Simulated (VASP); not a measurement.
# MnGa23C2N22 (a cell with a defect) in VASP: relaxation of the atoms with PBE

Aim: the relaxation of the atoms of MnGa23C2N22 (a cell with a defect) with PBE.

Everything below comes from runs of VASP 6.6.1. Logs are shortened: lines on timing, memory, paths and dates and some standing lists are left out, and cuts for length are marked.

## 1. The structure

The cell holds a defect, 48 atoms: a = 8.302 Å, b = 8.302 Å, c = 8.302 Å, α = 84.34°, β = 84.34°, γ = 84.34°.

## 2. Relaxation of the atoms, PBE, collinear spin, ferromagnetic start

INCAR

```
SYSTEM = MnGa23C2N22
PREC = Normal
ENCUT = 450
EDIFF = 1E-6
ISMEAR = 0
SIGMA = 0.01
LREAL = Auto
LASPH = .TRUE.
NELM = 150
ALGO = Normal
ISIF = 2
LWAVE = .FALSE.
LCHARG = .FALSE.
ISPIN = 2
MAGMOM = 4 0 0 0 0 0 0 0 0 0 0 0 0 0 0 0 0 0 0 0 0 0 0 0 0 0 0 0 0 0 0 0 0 0 0 0 0 0 0 0 0 0 0 0 0 0 0 0
LORBIT = 11
LMAXMIX = 4
GGA = PE
IBRION = 2
NSW = 70
EDIFFG = -0.025
AMIX = 0.2
BMIX = 1E-4
AMIX_MAG = 0.8
BMIX_MAG = 1E-4
ICORELEVEL = 1
ISYM = 0
LUSENCCL = .FALSE.
```

KPOINTS

```
regular mesh
0
Monkhorst
  2 2 2
  0 0 0
```

POSCAR

```
MnGa23C2N22
1.0
   -3.2177240000     -5.5732640000      5.2440550000
    6.4354500000      0.0000000000      5.2440550000
   -3.2177260000      5.5732640000      5.2440550000
Mn Ga N C
1 23 22 2
Direct
    0.8262713700      0.5096274900      0.6608795900
    0.6663953300      0.3330618300      0.9997288300
    0.9997286700      0.6663951700      0.3330621700
    0.6663953300      0.8330618300      0.4997288300
    0.9997286700      0.1663951700      0.8330621700
    0.1663953300      0.3330618300      0.4997288300
    0.4997286700      0.6663951700      0.8330621700
    0.8330620000      0.9997285000      0.1663955000
    0.3330620000      0.4997285000      0.1663955000
    0.3330620000      0.9997285000      0.6663955000
    0.1663953300      0.8330618300      0.9997288300
    0.4997286700      0.1663951700      0.3330621700
    0.6663953300      0.4997288300      0.3330618300
    0.4997286700      0.3330621700      0.6663951700
    0.8330620000      0.6663955000      0.9997285000
    0.4997286700      0.8330621700      0.1663951700
    0.8330620000      0.1663955000      0.4997285000
    0.9997286700      0.3330621700      0.1663951700
    0.3330620000      0.6663955000      0.4997285000
    0.6663953300      0.9997288300      0.8330618300
    0.1663953300      0.4997288300      0.8330618300
    0.1663953300      0.9997288300      0.3330618300
    0.9997286700      0.8330621700      0.6663951700
    0.3330620000      0.1663955000      0.9997285000
    0.6252713300      0.2919378300      0.4586048300
    0.4586046700      0.1252711700      0.7919381700
    0.7919380000      0.4586045000      0.1252715000
    0.4586046700      0.6252711700      0.2919381700
    0.7919380000      0.9586045000      0.6252715000
    0.9586046700      0.1252711700      0.2919381700
    0.2919380000      0.4586045000      0.6252715000
    0.6252713300      0.7919378300      0.9586048300
    0.1252713300      0.2919378300      0.9586048300
    0.1252713300      0.7919378300      0.4586048300
    0.9606860700      0.6300598300      0.8014043100
    0.2919380000      0.9586045000      0.1252715000
    0.8005045400      0.6125309600      0.4560325000
    0.9586046700      0.7919381700      0.1252711700
    0.6252713300      0.9586048300      0.2919378300
    0.1252713300      0.4586048300      0.2919378300
    0.4586046700      0.7919381700      0.6252711700
    0.7919380000      0.1252715000      0.9586045000
    0.2919380000      0.6252715000      0.9586045000
    0.2919380000      0.1252715000      0.4586045000
    0.1252713300      0.9586048300      0.7919378300
    0.4586046700      0.2919381700      0.1252711700
    0.6184818200      0.4519310500      0.7832983100
    0.9528043100      0.2968654900      0.6219735400
```

Potentials or basis: VASP PAW PBE potentials, release 64 (Mn_pv, Ga_d, N, C).

The run is started by

```
$ cat potpaw_PBE.64/Mn_pv/POTCAR potpaw_PBE.64/Ga_d/POTCAR potpaw_PBE.64/N/POTCAR potpaw_PBE.64/C/POTCAR > POTCAR
$ mpirun -np 1 vasp_std > vasp.out
```

OUTCAR:

```text
SYSTEM = MnGa23C2N22
   PREC = Normal
   ENCUT = 450
   EDIFF = 1E-6
   ISMEAR = 0
   LREAL = Auto
   LASPH = .TRUE.
   NELM = 150
   ISIF = 2
   ISPIN = 2
   LORBIT = 11
   GGA = PE
   IBRION = 2
   NSW = 70
   EDIFFG = -0.025
   AMIX = 0.2
   AMIX_MAG = 0.8
   ISYM = 0

 ion  position               nearest neighbor table
   1  0.826  0.510  0.661-  37 1.85  47 1.99  48 2.00  35 2.08
   2  0.666  0.333  1.000-  42 1.97  46 1.97  27 1.98  47 2.02
   3  1.000  0.666  0.333-  37 1.92  40 1.97  38 1.97  34 1.98
   4  0.666  0.833  0.500-  41 1.97  39 1.97  29 1.98  37 2.09
   5  1.000  0.166  0.833-  45 1.97  42 1.97  33 1.98  48 2.02
   6  0.166  0.333  0.500-  44 1.97  40 1.97  31 1.98  48 1.99
[... 40 lines left out ...]
  47  0.618  0.452  0.783-  14 1.86   1 1.99   7 2.01   2 2.02
  48  0.953  0.297  0.622-  17 1.95   6 1.99   1 2.00   5 2.02

IMPORTANT INFORMATION: All symmetrisations will be switched off!
NOSYMM: (Re-)initialisation of all symmetry stuff for point group C_1.

----------------------------------------------------------------------------------------

                                     Primitive cell

  volume of cell :     564.2571

  direct lattice vectors                    reciprocal lattice vectors
    -3.217724000 -5.573264000  5.244055000    -0.051796430 -0.089714044  0.063564042
     6.435450000  0.000000000  5.244055000     0.103592859  0.000000019  0.063564042
    -3.217726000  5.573264000  5.244055000    -0.051796430  0.089714025  0.063564042

  length of vectors
     8.301513850  8.301513690  8.301514625     0.121539571  0.121539574  0.121539557

  position of ions in fractional coordinates (direct lattice)
     0.826271370  0.509627490  0.660879590
     0.666395330  0.333061830  0.999728830
     0.999728670  0.666395170  0.333062170
     0.666395330  0.833061830  0.499728830
     0.999728670  0.166395170  0.833062170
     0.166395330  0.333061830  0.499728830
[... 40 lines left out ...]
     0.618481820  0.451931050  0.783298310
     0.952804310  0.296865490  0.621973540

  ion indices of the primitive-cell ions
   primitive index   ion index
                 1           1
                 2           2
                 3           3
                 4           4
                 5           5
                 6           6
[... 40 lines left out ...]
                47          47
                48          48

----------------------------------------------------------------------------------------

 KPOINTS: regular mesh

Automatic generation of k-mesh.
 Grid dimensions read from file:
 generate k-points for:    2    2    2

 Generating k-lattice:

  Cartesian coordinates                     Fractional coordinates (reciprocal lattice)
    -0.025898215 -0.044857022  0.031782021     0.500000000  0.000000000  0.000000000
     0.051796430  0.000000009  0.031782021     0.000000000  0.500000000  0.000000000
    -0.025898215  0.044857013  0.031782021     0.000000000  0.000000000  0.500000000

  Length of vectors
     0.060769785  0.060769787  0.060769779

  Shift w.r.t. Gamma in fractional coordinates (k-lattice)
     0.500000000  0.500000000  0.500000000

 Subroutine IBZKPT returns following result:
 ===========================================

 Found      4 irreducible k-points:

 Following reciprocal coordinates:
            Coordinates               Weight
  0.250000  0.250000  0.250000      2.000000
 -0.250000  0.250000  0.250000      2.000000
  0.250000 -0.250000  0.250000      2.000000
  0.250000  0.250000 -0.250000      2.000000
   k-points           NKPTS =      4   k-points in BZ     NKDIM =      4   number of bands    NBANDS=    260
   number of dos      NEDOS =    301   number of ions     NIONS =     48
   total plane-waves  NPLWV = 110592
   dimension x,y,z NGX =    48 NGY =   48 NGZ =   48
   dimension x,y,z NGXF=    96 NGYF=   96 NGZF=   96
   ions per type =               1  23  22   2
   NGX,Y,Z   is equivalent  to a cutoff of   9.61,  9.61,  9.61 a.u.
   NGXF,Y,Z  is equivalent  to a cutoff of  19.22, 19.22, 19.22 a.u.
 SYSTEM =  MnGa23C2N22
   PREC   = normal    normal or accurate (medium, high low for compatibility)
   ISTART =      0    job   : 0-new  1-cont  2-samecut
   ICHARG =      2    charge: 1-file 2-atom 10-const
   ISPIN  =      2    spin polarized calculation?
   LNONCOLLINEAR =      F non collinear calculations
   LSORBIT =      F    spin-orbit coupling
   LASPH  =      T    aspherical Exc in radial PAW
[... 18 lines left out ...]
   EFERMI_NEDOS =   21; number of points for ismear=-14 and -15
   IALGO  =     38    algorithm
   IMIX   =      4    mixing-type and parameters
     AMIX     =   0.20;   BMIX     =  0.00
     AMIX_MAG =   0.80;   BMIX_MAG =  0.00
  volume/ion in A,a.u.               =      11.76        79.33
  Fermi-wavevector in a.u.,A,eV,Ry     =   1.495335  2.825774 30.423011  2.236028
  Thomas-Fermi vector in A             =   2.607493
   LORBIT       =     11    0 simple, 1 ext, 2 COOP (PROOUT), +10 PAW based schemes
   GGA     = PE    functional components
   LHFCALC =     F    Hartree Fock is set to
   AEXX    =    0.0000 exact exchange contribution
   IVDW    =     0    specifies the selected vdW correction
   LEPSILON=     F    determine dielectric tensor
   LRPA    =     F    only Hartree local field effects (RPA)
 conjugate gradient relaxation of ions
 spin polarized calculation
 Gauss-broadening in eV      SIGMA  =   0.01
  energy-cutoff  :      450.00
  volume of cell :      564.26
 maximum number of plane-waves:     12242
   NGX = 29   NGY = 29   NGZ = 29

--------------------------------------- Ionic step        1  -------------------------------------------

 number of electron     430.0000754 magnetization       1.9997669

 Free energy of the ion-electron system (eV)
  ---------------------------------------------------
  ext. energy  EPLUGINS =         0.00000000
  ---------------------------------------------------
  free energy    TOTEN  =      -293.53303006 eV

  energy without entropy =     -293.53303006  energy(sigma->0) =     -293.53303006

------------------------ aborting loop because EDIFF is reached ----------------------------------------

  FORCE on cell =-STRESS in cart. coord.  units (eV):
  Direction    XX          YY          ZZ          XY          YZ          ZX
  --------------------------------------------------------------------------------------
  -------------------------------------------------------------------------------------
  Total       -2.8118605     -2.0285596      3.4668262     -1.8833044      0.3183020     -1.4736204
  in kB       -7.9841250     -5.7599848      9.8438643     -5.3475405      0.9038013     -4.1842649
  external PRESSURE =      -1.3000818 kB  Pullay stress =       0.0000000 kB
[... 227 lines left out ...]
  FREE ENERGIE OF THE ION-ELECTRON SYSTEM (eV)
  ---------------------------------------------------
  free  energy   TOTEN  =      -294.4365459955 eV

  energy  without entropy=     -294.4365459955  energy(sigma->0) =     -294.43654600

[... ionic steps 4 to 11 ...]

--------------------------------------- Ionic step       12  -------------------------------------------

 number of electron     430.0000458 magnetization       2.0000023

------------------------ aborting loop because EDIFF is reached ----------------------------------------
[... 159 lines left out ...]
--------------------------------------- Ionic step       14  -------------------------------------------

 number of electron     430.0000440 magnetization       2.0000023

 Free energy of the ion-electron system (eV)
  ---------------------------------------------------
  ext. energy  EPLUGINS =         0.00000000
  ---------------------------------------------------
  free energy    TOTEN  =      -294.64133012 eV

  energy without entropy =     -294.64133012  energy(sigma->0) =     -294.64133012

 the core state eigenenergies are
   1-  1s  -6417.7413  2s   -732.8097  2p   -619.0314  3s    -74.0147
   2-  1s -10217.2914  2s  -1250.6962  2p  -1087.1540  3s   -136.9399  3p    -87.6827

   3-  1s -10217.4754  2s  -1250.8678  2p  -1087.3258  3s   -137.1579  3p    -87.9030

   4-  1s -10217.4350  2s  -1250.8302  2p  -1087.2878  3s   -137.1225  3p    -87.8677
[... 63 lines left out ...]
  47-  1s   -258.7527
  48-  1s   -258.7493

 E-fermi :   5.6290     XC(G=0): -11.5230

 val. band max:        5.4644392624   @ k =   0.2500   0.2500   0.2500
 cond. band min:       6.7058531807   @ k =   0.2500   0.2500   0.2500
 fundamental gap:      1.2414139183
 Fermi energy:         5.6290473105

 spin component 1

 k-point     1 :       0.2500    0.2500    0.2500
  band No.  band energies     occupation
      1     -43.8877      1.00000
      2     -43.7934      1.00000
      3     -43.6704      1.00000
      4     -10.5099      1.00000
      5     -10.1569      1.00000
      6     -10.1126      1.00000
[... 909 lines left out ...]
    226      10.0967      0.00000
    227      10.1144      0.00000
 Fermi energy:         5.6290473105

 spin component 2

 k-point     1 :       0.2500    0.2500    0.2500
  band No.  band energies     occupation
      1     -41.8058      1.00000
      2     -41.7932      1.00000
      3     -41.7749      1.00000
      4     -10.5058      1.00000
      5     -10.1533      1.00000
      6     -10.1093      1.00000
[... 909 lines left out ...]
    226      10.1120      0.00000
    227      10.1311      0.00000
 [bands above 227 left out]

------------------------ aborting loop because EDIFF is reached ----------------------------------------

  FORCE on cell =-STRESS in cart. coord.  units (eV):
  Direction    XX          YY          ZZ          XY          YZ          ZX
  --------------------------------------------------------------------------------------
  -------------------------------------------------------------------------------------
  Total       -1.5268854     -2.4101561     -0.1027824     -0.7559251      0.3240683     -0.6063573
  in kB       -4.3355079     -6.8435072     -0.2918449     -2.1464081      0.9201744     -1.7217184
  external PRESSURE =      -3.8236200 kB  Pullay stress =       0.0000000 kB
[... 63 lines left out ...]
  FREE ENERGIE OF THE ION-ELECTRON SYSTEM (eV)
  ---------------------------------------------------
  free  energy   TOTEN  =      -294.6413301156 eV

  energy  without entropy=     -294.6413301156  energy(sigma->0) =     -294.64133012

 reached required accuracy - stopping structural energy minimisation

 total charge

# of ion       s       p       d       tot
------------------------------------------
    1        0.451   6.414   5.146  12.011
    2        0.800   0.871  10.142  11.813
    3        0.784   0.852  10.157  11.793
    4        0.785   0.858  10.159  11.802
    5        0.800   0.870  10.142  11.812
    6        0.801   0.878  10.144  11.823
[... 40 lines left out ...]
   47        0.868   1.539   0.000   2.407
   48        0.868   1.539   0.000   2.407
--------------------------------------------------
tot         47.430  83.956 238.760 370.146

 magnetization (x)

# of ion       s       p       d       tot
------------------------------------------
    1        0.009   0.003   1.806   1.818
    2        0.007   0.009   0.000   0.016
    3        0.003   0.005   0.001   0.008
    4        0.003   0.005   0.001   0.008
    5        0.007   0.010   0.000   0.016
    6        0.006   0.009   0.000   0.015
[... 40 lines left out ...]
   47       -0.005  -0.028   0.000  -0.032
   48       -0.005  -0.027   0.000  -0.032
--------------------------------------------------
tot          0.060   0.047   1.813   1.920
```

Run time: 85 min. Hardware: 1 × NVIDIA H100 80GB with 1 thread of AMD EPYC 7R13 (Zen 3), shared host; peak memory 1.8 GiB.

What came out:

- Free energy: -294.6413 eV
- Energy gained by relaxing: 23.1 meV/atom
- Ionic steps: 14
- Largest force after relaxing: 0.017 eV/Å
- Net moment: 2.00 μB per cell
- Site moments: Mn +1.82; Ga +0.02, +0.01, +0.00; N +0.00, +0.01, -0.01, -0.00; C -0.03 μB
- Valence electrons inside the program's atomic spheres: Mn 12.01; Ga 11.81, 11.79, 11.80, 11.82, 11.78; N 3.73, 3.71, 3.72, 3.69; C 2.41

Forces on the atoms (eV/Å):
```
Mn   0.005 -0.003  0.008
Ga   0.004  0.005  0.010
Ga   0.001  0.006 -0.007
Ga   0.009  0.001  0.005
Ga   0.009 -0.004  0.008
Ga  -0.008 -0.008  0.009
Ga  -0.002 -0.007 -0.001
Ga   0.005  0.010 -0.010
Ga  -0.009  0.007  0.002
Ga  -0.001 -0.011  0.004
Ga   0.000  0.002 -0.007
Ga  -0.006  0.000  0.012
Ga   0.005 -0.006  0.005
Ga  -0.001  0.001  0.002
Ga  -0.006 -0.006 -0.002
Ga   0.005 -0.001  0.001
Ga  -0.010  0.001  0.001
Ga  -0.007 -0.002 -0.008
Ga   0.009  0.003 -0.005
Ga   0.001  0.001 -0.013
Ga  -0.004 -0.002  0.000
Ga  -0.003 -0.005 -0.005
Ga   0.008  0.006 -0.006
Ga   0.001  0.002 -0.003
N   -0.001  0.000  0.017
N    0.007  0.008  0.008
N   -0.001  0.000  0.000
N    0.008 -0.001  0.002
N    0.002  0.000 -0.002
N   -0.011  0.000  0.002
N   -0.003 -0.005  0.000
N   -0.006  0.006 -0.002
N   -0.005 -0.005 -0.005
N    0.012 -0.001 -0.006
N   -0.004 -0.002  0.007
N    0.000  0.000 -0.007
N   -0.003 -0.001  0.002
N   -0.001  0.002  0.000
N   -0.005  0.004 -0.013
N   -0.005  0.004  0.000
N   -0.005  0.001 -0.004
N    0.001 -0.005  0.002
N    0.000 -0.007  0.003
N    0.008  0.003 -0.012
N    0.011  0.002  0.000
N   -0.003 -0.001 -0.005
C   -0.002  0.006  0.008
C   -0.001 -0.001  0.004
```

Step by step:
| step | energy change (eV) | largest force (eV/Å) | pressure (GPa) |
| --- | --- | --- | --- |
| 1 | 0.0000 | 3.8055 | -0.13 |
| 2 | -0.8692 | 1.4046 | -0.28 |
| 3 | -0.9035 | 1.0567 | -0.36 |
| 4 | -1.0514 | 0.4420 | -0.38 |
| 5 | -1.0536 | 0.3939 | -0.36 |
| 6 | -1.0862 | 0.1881 | -0.38 |
| 7 | -1.0873 | 0.2327 | -0.39 |
| 8 | -1.1000 | 0.1005 | -0.39 |
| 9 | -1.1013 | 0.1745 | -0.38 |
| 10 | -1.1060 | 0.0596 | -0.38 |
| 11 | -1.1060 | 0.0637 | -0.38 |
| 12 | -1.1077 | 0.0335 | -0.38 |
| 13 | -1.1077 | 0.0332 | -0.38 |
| 14 | -1.1083 | 0.0174 | -0.38 |

Final structure:
```cif
data_structure
_symmetry_space_group_name_H-M 'P 1'
_symmetry_Int_Tables_number 1
_cell_length_a 8.3015
_cell_length_b 8.3015
_cell_length_c 8.3015
_cell_angle_alpha 84.343
_cell_angle_beta 84.343
_cell_angle_gamma 84.343
_cell_volume 564.26
loop_
_atom_site_label
_atom_site_type_symbol
_atom_site_fract_x
_atom_site_fract_y
_atom_site_fract_z
_atom_site_occupancy
Mn1 Mn 0.83395 0.50172 0.66610 1
Ga1 Ga 0.67130 0.33184 0.99897 1
Ga2 Ga 0.00258 0.66388 0.33280 1
Ga3 Ga 0.66375 0.83405 0.50265 1
Ga4 Ga 0.99628 0.16890 0.83574 1
Ga5 Ga 0.16546 0.33717 0.49988 1
Ga6 Ga 0.50217 0.66855 0.83010 1
Ga7 Ga 0.83266 0.99717 0.16864 1
Ga8 Ga 0.33541 0.49933 0.16331 1
Ga9 Ga 0.33031 0.00208 0.66571 1
Ga10 Ga 0.16620 0.83283 0.99971 1
Ga11 Ga 0.49675 0.16417 0.33021 1
Ga12 Ga 0.66461 0.49556 0.33445 1
Ga13 Ga 0.50374 0.33267 0.66321 1
Ga14 Ga 0.82909 0.66462 0.00075 1
Ga15 Ga 0.49912 0.83237 0.16674 1
Ga16 Ga 0.82939 0.16963 0.49957 1
Ga17 Ga 0.00145 0.33231 0.16832 1
Ga18 Ga 0.33370 0.66672 0.49993 1
Ga19 Ga 0.66616 0.00116 0.83418 1
Ga20 Ga 0.16831 0.49611 0.83135 1
Ga21 Ga 0.16470 0.00045 0.33322 1
Ga22 Ga 0.99822 0.83511 0.66416 1
Ga23 Ga 0.33407 0.16611 0.99834 1
N1 N 0.62042 0.28793 0.45291 1
N2 N 0.45805 0.12516 0.79045 1
N3 N 0.79373 0.45824 0.12927 1
N4 N 0.45953 0.62470 0.29196 1
N5 N 0.79053 0.95892 0.62538 1
N6 N 0.95725 0.12433 0.29236 1
N7 N 0.29509 0.45930 0.62461 1
N8 N 0.62434 0.79418 0.95953 1
N9 N 0.12622 0.29131 0.96095 1
N10 N 0.12488 0.79139 0.45833 1
N11 N 0.95389 0.62057 0.78710 1
N12 N 0.29141 0.95842 0.12553 1
N13 N 0.79324 0.62059 0.46677 1
N14 N 0.95792 0.78876 0.12563 1
N15 N 0.62481 0.95534 0.29344 1
N16 N 0.12894 0.45944 0.28927 1
N17 N 0.45565 0.79564 0.62426 1
N18 N 0.79205 0.12113 0.96348 1
N19 N 0.29199 0.62576 0.95579 1
N20 N 0.28897 0.12668 0.45779 1
N21 N 0.12248 0.95853 0.79239 1
N22 N 0.46038 0.29142 0.12234 1
C1 C 0.64021 0.46173 0.78379 1
C2 C 0.94995 0.30621 0.62807 1
```

Levels at points of the mesh, in eV from the valence-band top:
Spin up:
| k point | band 213 | band 214 | band 215 | band 216 | band 217 | band 218 | band 219 | band 220 |
| --- | --- | --- | --- | --- | --- | --- | --- | --- |
| (0.25, 0.25, 0.25) | -0.77 | -0.68 | -0.15 | 0.00 | 1.24 | 1.66 | 2.07 | 2.81 |
Spin down:
```csv
k point,band 211,band 212,band 213,band 214,band 215,band 216,band 217,band 218
"(0.25, 0.25, 0.25)",-1.11,-0.90,-0.69,-0.65,1.52,1.57,1.87,2.22
```

Core levels (eV, on the scale of the bands):
```csv
atom,levels
1 Mn,"1s -6417.7, 2s -732.8, 2p -619.0, 3s -74.0"
2 Ga,"1s -10217.3, 2s -1250.7, 2p -1087.2, 3s -136.9, 3p -87.7"
3 Ga,"1s -10217.5, 2s -1250.9, 2p -1087.3, 3s -137.2, 3p -87.9"
4 Ga,"1s -10217.4, 2s -1250.8, 2p -1087.3, 3s -137.1, 3p -87.9"
5 Ga,"1s -10217.3, 2s -1250.7, 2p -1087.2, 3s -136.9, 3p -87.7"
6 Ga,"1s -10217.3, 2s -1250.7, 2p -1087.1, 3s -136.9, 3p -87.6"
```

Caveat: the cutoff is under 1.25 times the usual one of these potentials, so pressure, stress and relaxed cells hold a basis-set (Pulay) error; only a ferromagnetic start was run, and an antiferromagnetic order may lie lower in energy.
